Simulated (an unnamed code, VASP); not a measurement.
**CsPbBr3 in two plane-wave programs**

Aim: how closely do two programs agree when they are given the same cell, functional and k mesh? The cell is taken from a series of runs on this material, whose earlier steps may have relaxed, scaled, displaced or heated it; both programs get it as it stands.

Method: plane waves, with VASP 6.6.1 beside it; HSE06, in the unnamed code.

### 1. Set-up

It takes space group P4/mmm (No. 123, tetragonal). Conventional cell: a = 5.949 Å, b = 5.949 Å, c = 6.068 Å, α = 90.00°, β = 90.00°, γ = 90.00°. Cs has 12 Br at 4.21 to 4.25 Å nearest. Pb has 6 Br at 2.97 to 3.03 Å nearest. Nearest to Br lie 2 Pb at 3.03 Å and 4 Cs at 4.21 Å. Nearest to Br lie 2 Pb at 2.97 Å and 4 Cs at 4.25 Å. Farther neighbours and most contacts between anions are not listed.

As a file:

```
Cs Pb Br
1.0
     5.94863    0.00000    0.00000
     0.00000    5.94863    0.00000
     0.00000    0.00000    6.06760
Cs Pb Br
1 1 3
Cartesian
  0.0000 0.0000 0.0000
  2.9743 2.9743 3.0338
  2.9743 2.9743 0.0000
  2.9743 0.0000 3.0338
  0.0000 2.9743 3.0338
```

### 2. VASP: single point, HSE06

A single point takes one fixed geometry, so differences don't come from the geometry; what else differs is listed under the comparison.

Lines of VASP's logs that name or quote its potential files are left out.

The run reads the wave functions of an earlier VASP run, which isn't shown here.

Contents of INCAR:

```
SYSTEM = CsPbBr3
PREC = Accurate
ENCUT = 400
EDIFF = 1E-06
NELM = 100
ISMEAR = 0
SIGMA = 0.01
LREAL = .FALSE.
ALGO = Normal
LHFCALC = .TRUE.
AEXX = 0.25
GGA = PE
HFSCREEN = 0.208
LASPH = .TRUE.
NBANDS = 28
PRECFOCK = Fast
LORBIT = 11
LWAVE = .FALSE.
LCHARG = .FALSE.
ISIF = 2
```

Contents of POSCAR:

```
CsPbBr3
1.0
    5.9486308200      0.0000000000      0.0000000000
    0.0000000000      5.9486308200      0.0000000000
    0.0000000000      0.0000000000      6.0676034364
Cs Pb Br
1 1 3
Direct
    0.0000000000      0.0000000000      0.0000000000
    0.5000000000      0.5000000000      0.5000000000
    0.5000000000      0.5000000000      0.0000000000
    0.5000000000      0.0000000000      0.5000000000
    0.0000000000      0.5000000000      0.5000000000
```

Contents of KPOINTS:

```
Automatic mesh
0
Gamma
2 2 2
0 0 0
```

The projector-augmented-wave data sets are Cs_sv, Pb_d and Br (PBE family, release 64).

The run is started by

```bash
$ export OMP_NUM_THREADS=3
$ mpirun -np 1 vasp_std
```

Numbers of over 12 decimals in the logs are rounded to 6 here.

The program printed:

```text
[banner, memory and clock lines left out]
running    1 mpi-ranks, on    1 nodes
 distrk:  each k-point on    1 cores,    1 groups
 distr:  one band on    1 cores,    1 groups
 Offloading initialized ...    1 GPUs detected
 POSCAR found type information on POSCAR CsPbBr
 POSCAR found :  3 types and       5 ions
 LDA part: xc-table for (Slater+PW92), standard interpolation
 found WAVECAR, reading the header
 POSCAR, INCAR and KPOINTS ok, starting setup
 FFT: planning ... GRIDC
 FFT: planning ... GRID_SOFT
 FFT: planning ... GRID
 reading WAVECAR
 the WAVECAR file was read successfully
 initial charge from wavefunction
 entering main loop
       N       E                     dE             d eps       ncg     rms          rms(c)
DAV:   1    -0.183173321386E+02   -0.18317E+02   -0.82495E-01   368   0.707E+00    0.137E+00
DAV:   2    -0.183244622632E+02   -0.71301E-02   -0.46059E-02   356   0.948E-01    0.838E-01
DAV:   3    -0.183217487421E+02    0.27135E-02   -0.37729E-03   452   0.444E-01    0.493E-01
DAV:   4    -0.183210029106E+02    0.74583E-03   -0.11447E-03   404   0.219E-01    0.295E-01
DAV:   5    -0.183208303162E+02    0.17259E-03   -0.27115E-04   456   0.111E-01    0.175E-01
DAV:   6    -0.183207738778E+02    0.56438E-04   -0.44939E-05   392   0.518E-02    0.103E-01
DAV:   7    -0.183207567972E+02    0.17081E-04   -0.14406E-05   416   0.289E-02    0.596E-02
DAV:   8    -0.183207523282E+02    0.44689E-05   -0.48935E-06   384   0.166E-02    0.345E-02
DAV:   9    -0.183207517205E+02    0.60777E-06   -0.18410E-06   336   0.101E-02
   1 F= -.18320752E+02 E0= -.18320752E+02  d E =-.521602E-15
```

Parts of OUTCAR (step 2):

```text
ion  position               nearest neighbor table
   1  0.000  0.000  0.000-
   2  0.500  0.500  0.500-   4 2.97   5 2.97   4 2.97   5 2.97   3 3.03   3 3.03
   3  0.500  0.500  0.000-   2 3.03   2 3.03
   4  0.500  0.000  0.500-   2 2.97   2 2.97
   5  0.000  0.500  0.500-   2 2.97   2 2.97

  LATTYP: Found a simple tetragonal cell.
 ALAT       =     5.9486308200
 C/A-ratio  =     1.0200000000

 Subroutine GETGRP returns: Found 16 space group operations
 (whereof 16 operations were pure point group operations)

The static configuration has the point symmetry D_4h.

 Found      6 irreducible k-points:

   k-points           NKPTS =      6   k-points in BZ     NKDIM =      8   number of bands    NBANDS=     28

   dimension x,y,z NGX =    40 NGY =   40 NGZ =   40
   dimension x,y,z NGXF=    80 NGYF=   80 NGZF=   80

   ENCUT  =  400.0 eV  29.40 Ry    5.42 a.u.   9.70  9.70  9.89*2*pi/ulx,y,z

   NELECT =      44.0000    total number of electrons

 k-points in reciprocal lattice and weights: Automatic mesh
   0.00000000  0.00000000  0.00000000       0.125
   0.50000000  0.00000000  0.00000000       0.250
   0.50000000  0.50000000  0.00000000       0.125
   0.00000000  0.00000000  0.50000000       0.125
   0.50000000  0.00000000  0.50000000       0.250
   0.50000000  0.50000000  0.50000000       0.125

  exchange ACFDT corr.  =         0.00000000  see jH, gK, PRB 81, 115126

 average (electrostatic) potential at core
       1 -45.4832       2 -90.9879       3 -60.4492       4 -60.4945       5 -60.4945

 E-fermi :   0.1933

 k-point     1 :       0.0000    0.0000    0.0000
  band No.  band energies     occupation
    ...
     18      -1.9408      2.00000
     19      -1.9408      2.00000
     20      -1.8325      2.00000
     21      -1.8325      2.00000
     22      -1.8288      2.00000
     23       4.2065      0.00000
     24       5.4013      0.00000
     25       5.4457      0.00000
     26       6.1582      0.00000
     27       6.1582      0.00000
    ...

 k-point     2 :       0.5000    0.0000    0.0000
  band No.  band energies     occupation
    ...
     18      -2.1105      2.00000
     19      -2.0513      2.00000
     20      -1.9306      2.00000
     21      -1.9218      2.00000
     22      -1.2310      2.00000
     23       3.5821      0.00000
     24       5.6724      0.00000
     25       6.1419      0.00000
     26       6.2391      0.00000
     27       6.4380      0.00000
    ...

 k-point     3 :       0.5000    0.5000    0.0000
  band No.  band energies     occupation
    ...
     18      -2.1765      2.00000
     19      -2.1765      2.00000
     20      -2.1042      2.00000
     21      -1.4720      2.00000
     22      -0.4729      2.00000
     23       3.1005      0.00000
     24       3.1005      0.00000
     25       5.6948      0.00000
     26       6.4827      0.00000
     27       6.7843      0.00000
    ...

  Total        1.4261702      1.4261702      0.2850968      0.0000000      0.0000000      0.0000000
  in kB       10.6421827     10.6421827      2.1274122      0.0000000      0.0000000      0.0000000
  external PRESSURE =       7.8039259 kB  Pullay stress =       0.0000000 kB

  energy-cutoff  :      400.00
  volume of cell :      214.71
      direct lattice vectors                 reciprocal lattice vectors
     5.948630820  0.000000000  0.000000000     0.168105910  0.000000000  0.000000000
     0.000000000  5.948630820  0.000000000     0.000000000  0.168105910  0.000000000
     0.000000000  0.000000000  6.067603436     0.000000000  0.000000000  0.164809716

 POSITION                                       TOTAL-FORCE (eV/Angst)
 -----------------------------------------------------------------------------------
      0.00000      0.00000      0.00000         0.000000      0.000000      0.000000
      2.97432      2.97432      3.03380         0.000000      0.000000      0.000000
      2.97432      2.97432      0.00000         0.000000      0.000000      0.000000
      2.97432      0.00000      3.03380         0.000000      0.000000      0.000000
      0.00000      2.97432      3.03380         0.000000      0.000000      0.000000
 -----------------------------------------------------------------------------------
    total drift:                               -0.000003     -0.000004     -0.000001

  FREE ENERGIE OF THE ION-ELECTRON SYSTEM (eV)
  ---------------------------------------------------
  free  energy   TOTEN  =       -18.3207517205 eV

  energy  without entropy=      -18.3207517205  energy(sigma->0) =      -18.32075172

 total charge
# of ion       s       p       d       tot
------------------------------------------
    1        2.142   4.743   0.007   6.893
    2        1.575   0.337   9.862  11.774
    3        1.599   3.310   0.004   4.912
    4        1.599   3.318   0.004   4.921
    5        1.599   3.318   0.004   4.921
--------------------------------------------------
tot          8.514  15.026   9.882  33.422

[... 3 further parts left out ...]
```

The run ends at a pressure of 0.78 GPa.

### 3. The unnamed code: single point, HSE06

The unnamed code runs on its PAW soft_1 files.

The same cell, functional and mesh now go to the unnamed code, which takes its cutoff from its data sets.

Contents of input.yaml:

```yaml
crystal:
  lattice:
    - [5.94863082, 0.0, 0.0]
    - [0.0, 5.94863082, 0.0]
    - [0.0, 0.0, 6.0676034364]
  atoms:
    - { symbol: Cs, position: [0.0, 0.0, 0.0] }
    - { symbol: Pb, position: [0.5, 0.5, 0.5] }
    - { symbol: Br, position: [0.5, 0.5, 0.0] }
    - { symbol: Br, position: [0.5, 0.0, 0.5] }
    - { symbol: Br, position: [0.0, 0.5, 0.5] }
kpoints:
  mp_grid: { grid: [2, 2, 2] }
  band_path:
    path: [[0.0, 0.0, 0.0], [0.0, 0.5, 0.0], [0.5, 0.5, 0.0], [0.5, 0.5, 0.5]]
    npoints: 1
hamiltonian:
  xc: hse06
  pseudopotentials: { kind: paw, paw: { folder: soft_1 } }
scf:
  occupations: { method: fixed }
  n_extra_bands: 5
output:
  eigenvalues: true
```

The run is started by

```bash
$ dft run input.yaml --threads 3 --pin off --max-ram 92160MiB --backend cuda --events-out ev --progress --plain --runs-dir out --devices 1 --max-vram 13GiB
```

The program printed:

```text
scf.n_extra_bands = 5 over 22 filled bands (N_el = 44.0): the run solves 27 bands
GPUs: using 1 of 1 available (devices: 1).
Engine: dft, x86_64-unknown-linux-gnu
Pseudopotentials: kind: paw
Pseudopotential: Cs, paw, valence charge 9, recommended cutoff 420 eV (normal), soft_1/Cs.paw
Pseudopotential: Pb, paw, valence charge 14, recommended cutoff 420 eV (normal), soft_1/Pb.paw
Pseudopotential: Br, paw, valence charge 7, recommended cutoff 420 eV (normal), soft_1/Br.paw
Functional definition: HSE06
  parameter a = 0.25
  parameter omega = 0.11/bohr
  exchange = pbe_x - a*pbe_x_sr(omega) + a*exact_x_sr(omega)
  correlation = pbe_c
davidson cushion auto → on  (no smearing: the cushion is to keep the highest requested band from converging to the state above it; pin scf.eigensolver.cushion to override)
device memory: the entry about to start is reckoned to put 1.9 GiB on a device that reports 38.7 GiB free (of which the cap on the GPU budget leaves the run 13.0 GiB)
GPU FFT provider: cuFFT
GPU libraries: cuBLAS 13.8.2, cuFFT 12.4.0, cuSOLVER 12.3.4
Crystal: 5 atoms, lattice volume = 214.709 Å³
Basis set: ecut = 420 eV, 4197 PW (Γ)
Bands: 27, of which v1, the nominal top of the filled ones, is band 22 counted from 1 (21 counted from 0)
Symmetry: 16 space group operations
Space group: P4/mmm (ITA 123), of the structure as read, at distance tolerance 6.0e-5 Å
k-points: 6 of 8
Non-local potential: Cs, projectors of the file, l = 0: 3, l = 1: 2, l = 2: 2, l = 3: 2
Non-local potential: Pb, projectors of the file, l = 0: 2, l = 1: 2, l = 2: 2, l = 3: 1
Non-local potential: Br, projectors of the file, l = 0: 2, l = 1: 2, l = 2: 2
PAW form: soft (Blöchl's): semilocal exchange-correlation on the pseudo side does not see the compensation charge
PAW frozen core: Cs, regenerated for the run's functional, and the local potential with it (the file was generated under x = pbe(κ = 0.804, μ = 0.219515), c = pbe(β = 0.066725))
PAW frozen core: Pb, regenerated for the run's functional, and the local potential with it (the file was generated under x = pbe(κ = 0.804, μ = 0.219515), c = pbe(β = 0.066725))
PAW frozen core: Br, regenerated for the run's functional, and the local potential with it (the file was generated under x = pbe(κ = 0.804, μ = 0.219515), c = pbe(β = 0.066725))
PAW one-centre angular grid: Cs, 194 points (default); XC on 96 Gauss nodes
PAW one-centre angular grid: Pb, 590 points (default); XC on 64 Gauss nodes
PAW one-centre angular grid: Br, 110 points (default); XC on 64 Gauss nodes
Initial density: superposition of atomic densities (chi_scale 0.1, normalization cell, long waves kept (reshape's long-wave potential 0.01 eV rms))
Initial wavefunctions: pseudopotential atomic-orbital guess
GPU buffer pool allocated for 72000 grid points (all kernels)
GPU transforms: local potential and band sums: pruned to the plane-wave sphere, on 40×40×45
Functional: x = pbe(κ = 0.804, μ = 0.219515), c = pbe(β = 0.066725), warm-up for x = pbe(κ = 0.804, μ = 0.219515) + 0.25 (exact − pbe) at short range (hse, ω = 0.207870 Å⁻¹), c = pbe(β = 0.066725); HSE06 as pw.x's `hse` composes it (authors' and Libxc's form: `xc: wpbeh`)
SCF iter   1: F=—  HF=-25936.209501 eV  |F-HF|=—  |Δ(HF+E_count)|=         —  Δρ=1.82e-2  dr2=1.94e0  ethr=1.00e-1  ⟨swp⟩=5.7  Hψ=470  notcnv=0
preconditioner: auto → none  [insulator: Δε(μ)=1.600 eV  Ē_g=12.475 eV  n_scr=28 (ndim 8)  ℏωp=16.4 eV  f_vac=0.015]
iter 2 solved again at ethr=4.07e-4 eV; its pass at ethr=4.42e-3 eV (dr2=1.79e-1 eV) is discarded
SCF iter   2: F=—  HF=-25935.310868 eV  |F-HF|=—  |Δ(HF+E_count)|=   8.99e-1  Δρ=7.13e-3  dr2=1.79e-1  ethr=4.07e-4  ⟨swp⟩=8.8  Hψ=902  notcnv=0  defer=4
SCF iter   3: F=—  HF=-25935.262755 eV  |F-HF|=—  |Δ(HF+E_count)|=   4.81e-2  Δρ=2.21e-3  dr2=8.17e-3  ethr=4.07e-4  ⟨swp⟩=5.7  Hψ=460  notcnv=0  defer=5
SCF iter   4: F=—  HF=-25935.266941 eV  |F-HF|=—  |Δ(HF+E_count)|=   4.19e-3  Δρ=8.20e-4  dr2=2.56e-3  ethr=1.86e-5  ⟨swp⟩=7.0  Hψ=592  notcnv=0  defer=3
SCF iter   5: F=-25935.266065 eV  HF=-25935.266083 eV  |F-HF|=1.82e-5  |Δ(HF+E_count)|=   8.58e-4  Δρ=1.58e-4  dr2=6.27e-5  ethr=5.81e-6  ⟨swp⟩=4.0  Hψ=472  notcnv=0
SCF 1 stopped early in 5 iterations: F = -25935.266065 eV  dr2 = 6.27e-5
  greatest PAW one-centre occupation: 0.983 electrons in one spin orbital (limit 2), on the Pb atom at site 1 (counted from 0), in its partial waves of l = 2
device memory: the entry about to start is reckoned to put 2.3 GiB on a device that reports 38.7 GiB free (of which the cap on the GPU budget leaves the run 13.0 GiB)
GPU FFT provider: cuFFT
GPU libraries: cuBLAS 13.8.2, cuFFT 12.4.0, cuSOLVER 12.3.4
Initial density: handed on by an earlier stage of this run
Initial wavefunctions: those handed on with the density
GPU buffer pool allocated for 72000 grid points (all kernels)
GPU transforms: local potential and band sums: pruned to the plane-wave sphere, on 40×40×45
Functional: x = pbe(κ = 0.804, μ = 0.219515) + 0.25 (exact − pbe) at short range (hse, ω = 0.207870 Å⁻¹), c = pbe(β = 0.066725); HSE06 as pw.x's `hse` composes it (authors' and Libxc's form: `xc: wpbeh`)
Exchange kernel: α = 0.2500, screened, ω = 0.2079 Å⁻¹, Wigner–Seitz truncation, v(0) = 978.5901 eV·Å³, q-mesh 2×2×2, nearest image of the exchange supercell L = 11.90 Å, pair-density grid 27×27×27, without the augmentation charges, whose exchange is taken in its separable form by FFT convolution over the k-point mesh (sized by the pseudopotential files, 40×40×45 at the most), smooth part of the exact exchange by density-matrix convolution in up to 2.07 GiB of GPU memory as planned if the GPU has room (build and FFT work areas not counted)
Frozen-core exchange: fock
SCF iter   1: F=—  HF=-25949.528696 eV  |F-HF|=—  |Δ(HF+E_count)|=         —  Δρ=3.48e-3  dr2=2.65e-2  ethr=1.42e-6  ⟨swp⟩=9.0  Hψ=903  notcnv=0
preconditioner: auto → none  [insulator: Δε(μ)=2.374 eV  Ē_g=9.365 eV  n_scr=28 (ndim 8)  ℏωp=12.9 eV  f_vac=0.066]
SCF iter   2: F=—  HF=-25949.518997 eV  |F-HF|=—  |Δ(HF+E_count)|=   9.70e-3  Δρ=1.31e-3  dr2=3.04e-3  ethr=1.42e-6  ⟨swp⟩=5.0  Hψ=645  notcnv=0
SCF iter   3: F=—  HF=-25949.526844 eV  |F-HF|=—  |Δ(HF+E_count)|=   7.85e-3  Δρ=5.82e-4  dr2=9.75e-4  ethr=1.42e-6  ⟨swp⟩=4.8  Hψ=576  notcnv=0
SCF iter   4: F=—  HF=-25949.526466 eV  |F-HF|=—  |Δ(HF+E_count)|=   3.79e-4  Δρ=6.38e-5  dr2=1.79e-5  ethr=1.42e-6  ⟨swp⟩=3.8  Hψ=439  notcnv=0
SCF iter   5: F=-25949.526546 eV  HF=-25949.526550 eV  |F-HF|=4.53e-6  |Δ(HF+E_count)|=   8.43e-5  Δρ=4.34e-5  dr2=7.00e-6  ethr=1.86e-8  ⟨swp⟩=4.7  Hψ=574  notcnv=0
SCF 2 stopped early in 5 iterations: F = -25949.526546 eV  dr2 = 7.00e-6
hybrid outer 1: dexx = +9.548e-3 eV, tail = 4.29e-5 eV
GPU FFT provider: cuFFT
GPU libraries: cuBLAS 13.8.2, cuFFT 12.4.0, cuSOLVER 12.3.4
GPU buffer pool allocated for 72000 grid points (all kernels)
GPU transforms: local potential and band sums: pruned to the plane-wave sphere, on 40×40×45
Exchange kernel: α = 0.2500, screened, ω = 0.2079 Å⁻¹, Wigner–Seitz truncation, v(0) = 978.5901 eV·Å³, q-mesh 2×2×2, nearest image of the exchange supercell L = 11.90 Å, pair-density grid 27×27×27, without the augmentation charges, whose exchange is taken in its separable form by FFT convolution over the k-point mesh (sized by the pseudopotential files, 40×40×45 at the most), smooth part of the exact exchange by density-matrix convolution in up to 2.07 GiB of GPU memory as planned if the GPU has room (build and FFT work areas not counted)
Frozen-core exchange: fock
SCF iter   1: F=—  HF=-25949.526753 eV  |F-HF|=—  |Δ(HF+E_count)|=         —  Δρ=2.02e-5  dr2=5.41e-7  ethr=4.87e-7  ⟨swp⟩=3.2  Hψ=382  notcnv=0
preconditioner: auto → none  [insulator: Δε(μ)=2.355 eV  Ē_g=9.352 eV  n_scr=28 (ndim 8)  ℏωp=12.9 eV  f_vac=0.076]
SCF iter   2: F=—  HF=-25949.526754 eV  |F-HF|=—  |Δ(HF+E_count)|=   1.03e-6  Δρ=1.10e-5  dr2=2.33e-7  ethr=1.11e-9  ⟨swp⟩=5.8  Hψ=626  notcnv=0
iter 3 solved again at ethr=3.88e-11 eV; its pass at ethr=5.00e-10 eV (dr2=1.71e-8 eV) is discarded
SCF iter   3: F=-25949.526754 eV  HF=-25949.526754 eV  |F-HF|=3.31e-9  |Δ(HF+E_count)|=   5.77e-8  Δρ=5.53e-6  dr2=1.96e-8  ethr=3.88e-11  ⟨swp⟩=4.0  Hψ=829  notcnv=0  defer=2
SCF 3 converged in 3 iterations: F = -25949.526754 eV  dr2 = 1.96e-8
hybrid outer 2: dexx = +5.402e-7 eV, tail = 5.71e-8 eV, Δε = 3.32e-3 eV (about 1.50e-4 eV left of the loop's levels)
device memory: the entry about to start is reckoned to put 0.7 GiB on a device that reports 48.0 GiB free (of which the cap on the GPU budget leaves the run 13.0 GiB)
NSCF: frozen V_eff on 4 k-points
hybrid SCF converged: 2 outer / 8 inner (+5 warm-up), last move |dexx| = 5.40e-7 eV, tail = 5.71e-8 eV
Stability not checked: this state was not tested for a lower state beside it, because the functional holds exact exchange (a hybrid, or Hartree-Fock), whose exchange loop this test does not read (fock_operator; see scf.lower_state_search)
Free energy (F): -25949.526754 eV
Frozen-core exchange: fock
Harris-Foulkes:  -25949.526754 eV  (|F-HF|=3.31e-9)
Internal energy: -25949.526754 eV  (E = F + TS)
E sigma→0 (E₀):  -25949.526754 eV
Fermi energy:    2.567434 eV
--- Per-component energies (eV) ---
  E_band       = -320.065974
  E_kinetic    = 829.679377
  E_local      = -2619.055821  (includes V_loc(G=0)·N_el)
  E_nonlocal   = 481.446582
  E_hartree    = 969.875554
  E_xc         = -778.419914
  E_vxc        = -484.139763  (∫ρ·V_xc dr)
  E_exx        = -87.189654  (= α·E_x^exact, valence–valence)
  E_paw        = -22517.243026  (= ΣΔE_a)
  E_vpaw       = -293.369054  (= ΣTr[D̂ρ^β])
  E_aug_tail   = -0.000016  (compensation charges beyond the density's cutoff)
  E_ewald      = -2227.703128
  E_core_change = -0.916710  (= ΣΔE_core)
  E_smearing   = -0.000000  (= −TS)
  E_closure    = -0.000000  (closes the sum)
  Σ components = -25949.526754   (vs F -25949.526754, Δ=3.64e-12)
--- Band table (eV; the first three rows and the last of 6) ---
  k-point 0: bands = [... 18 lower, 0.4873, 0.5965, 0.5965, 0.6002, 6.6319, 7.8212, 7.8659, 8.5761, ... 1 higher]
  k-point 1: bands = [... 18 lower, 0.3723, 0.4963, 0.4963, 1.0886, 5.9453, 8.0299, 8.6431, 8.7557, ... 1 higher]
  k-point 2: bands = [... 18 lower, 0.3769, 0.4981, 0.5070, 1.1986, 6.0033, 8.0967, 8.5640, 8.6622, ... 1 higher]
  k-point 5: bands = [... 18 lower, 0.9495, 0.9495, 0.9666, 2.5674, 4.9220, 5.0510, 5.0510, 8.1577, ... 1 higher]
```

Run time: 16 s. Hardware: 1 × NVIDIA H100 80GB HBM3 (shared by up to 6 runs) with 3 threads of AMD EPYC 7R13 (Zen 3), shared host; peak memory 1.1 GiB.

### 4. Differences

Known differences besides the potentials themselves: exact exchange at q = 0 is treated differently, which shows on coarse meshes; VASP keeps PBE cores, the unnamed code makes them for the functional; fixed occupations in the unnamed code, narrow Gaussian smearing in VASP; the cutoff is 420 eV in the unnamed code and 400 eV in VASP; VASP takes a coarser grid for exact exchange (PRECFOCK = Fast). Total energies have different zeros and are not compared.

The two programs side by side:

| quantity | unnamed code | VASP | difference |
| --- | --- | --- | --- |
| gap on the k mesh (eV) | 2.355 | 2.361 | -0.007 |

A gap on the mesh is an upper bound, since the band edges may lie between its points; neither run holds spin-orbit coupling, which can move the band edges of a compound of Pb.

### 5. What came out

| Quantity | Value |
| --- | --- |
| difference in gap on the k mesh (single point, HSE06) | -0.0068 eV |

**Reading.** The difference in gap on the k mesh is -0.0068 eV (single point, HSE06), within the 0.08 eV picked in this series as the mark of a large difference. Such differences can come from data sets, numerical settings and the points named under the comparisons, not from the functional's error against experiment.

[Lines on the potential files, build, host, timing and source positions are cut from VASP's logs without a mark.]

[Logs are printed without paths, hosts, clocks, repeated set-up lines and the standing remarks that a program may print on its own settings, such as how far it seeks lower states.]

[Hosts, paths, dates, database ids (printed as entryN), source tags and the programs' standing remarks are cut or masked in the printed files.]

[VASP runs that did not converge can be left out without a line of their own.]
